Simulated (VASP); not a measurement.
Here is a VASP 6.6.1 calculation.

File INCAR:

```
PREC = Accurate
ENCUT = 600
EDIFF = 1E-6
ISMEAR = -1
SIGMA = 0.05
LREAL = False
LASPH = True
NELM = 80
ALGO = Normal
ISIF = 3
LWAVE = False
LCHARG = False
GGA = PS
IBRION = 2
NSW = 80
EDIFFG = -0.005
PSTRESS = 100.0
```

File KPOINTS:

```
Automatic mesh
0
Gamma
  13 13 13
```

Contents of POSCAR:

```
PdPt
1.0
    1.3834013000      0.7987071100      4.5603668700
   -1.3834013000      0.7987071100      4.5603668700
    0.0000000000     -1.5974142200      4.5603668700
Pd Pt
1 1
Direct
    0.0000000000      0.0000000000      0.0000000000
    0.5000000000      0.5000000000      0.5000000000
```

Potentials or basis: VASP PAW PBE potentials, release 64 (Pd, Pt).

Command:

```bash
$ cat potpaw_PBE.64/Pd/POTCAR potpaw_PBE.64/Pt/POTCAR > POTCAR
$ mpirun -np 1 vasp_std > vasp.out
```

Question: Estimate the band gap on the k mesh.

Answer: Zero (band 10 reaches 11.67 eV, above the bottom of band 11 at 10.06 eV).

Question: Predict the relaxed volume.

Answer: 14.21 Å³/atom.

The path:
| step | energy change (eV) | largest force (eV/Å) | pressure (GPa) | volume (Å³) |
| --- | --- | --- | --- | --- |
| 1 | 0.0000 | 0.0000 | -5.93 | 30.23 |
| 2 | 1.1375 | 0.0000 | 85.12 | 24.12 |
| 3 | 0.0109 | 0.0000 | 8.89 | 28.52 |
| 4 | 0.0156 | 0.0000 | 9.71 | 28.44 |
| 5 | 0.0178 | 0.0000 | 10.10 | 28.41 |
| 6 | 0.0175 | 0.0000 | 10.12 | 28.40 |
| 7 | 0.0176 | 0.0000 | 10.12 | 28.40 |
| 8 | 0.0152 | 0.0000 | 9.72 | 28.44 |
| 9 | 0.0169 | 0.0000 | 9.99 | 28.41 |

Caveat: the cell is relaxed towards a set pressure, so the enthalpy falls and the energy may rise; the PAW data sets were made with another functional, which shifts forces and pressure a little; spin-orbit coupling is left out, which moves the levels of the heavy elements.

Cost: the PBEsol cell relaxation behind this (2 atoms in its input) took 10 min on one MPI rank of Intel Xeon Platinum 8488C (Sapphire Rapids). The host was shared with other jobs, which can slow a run.
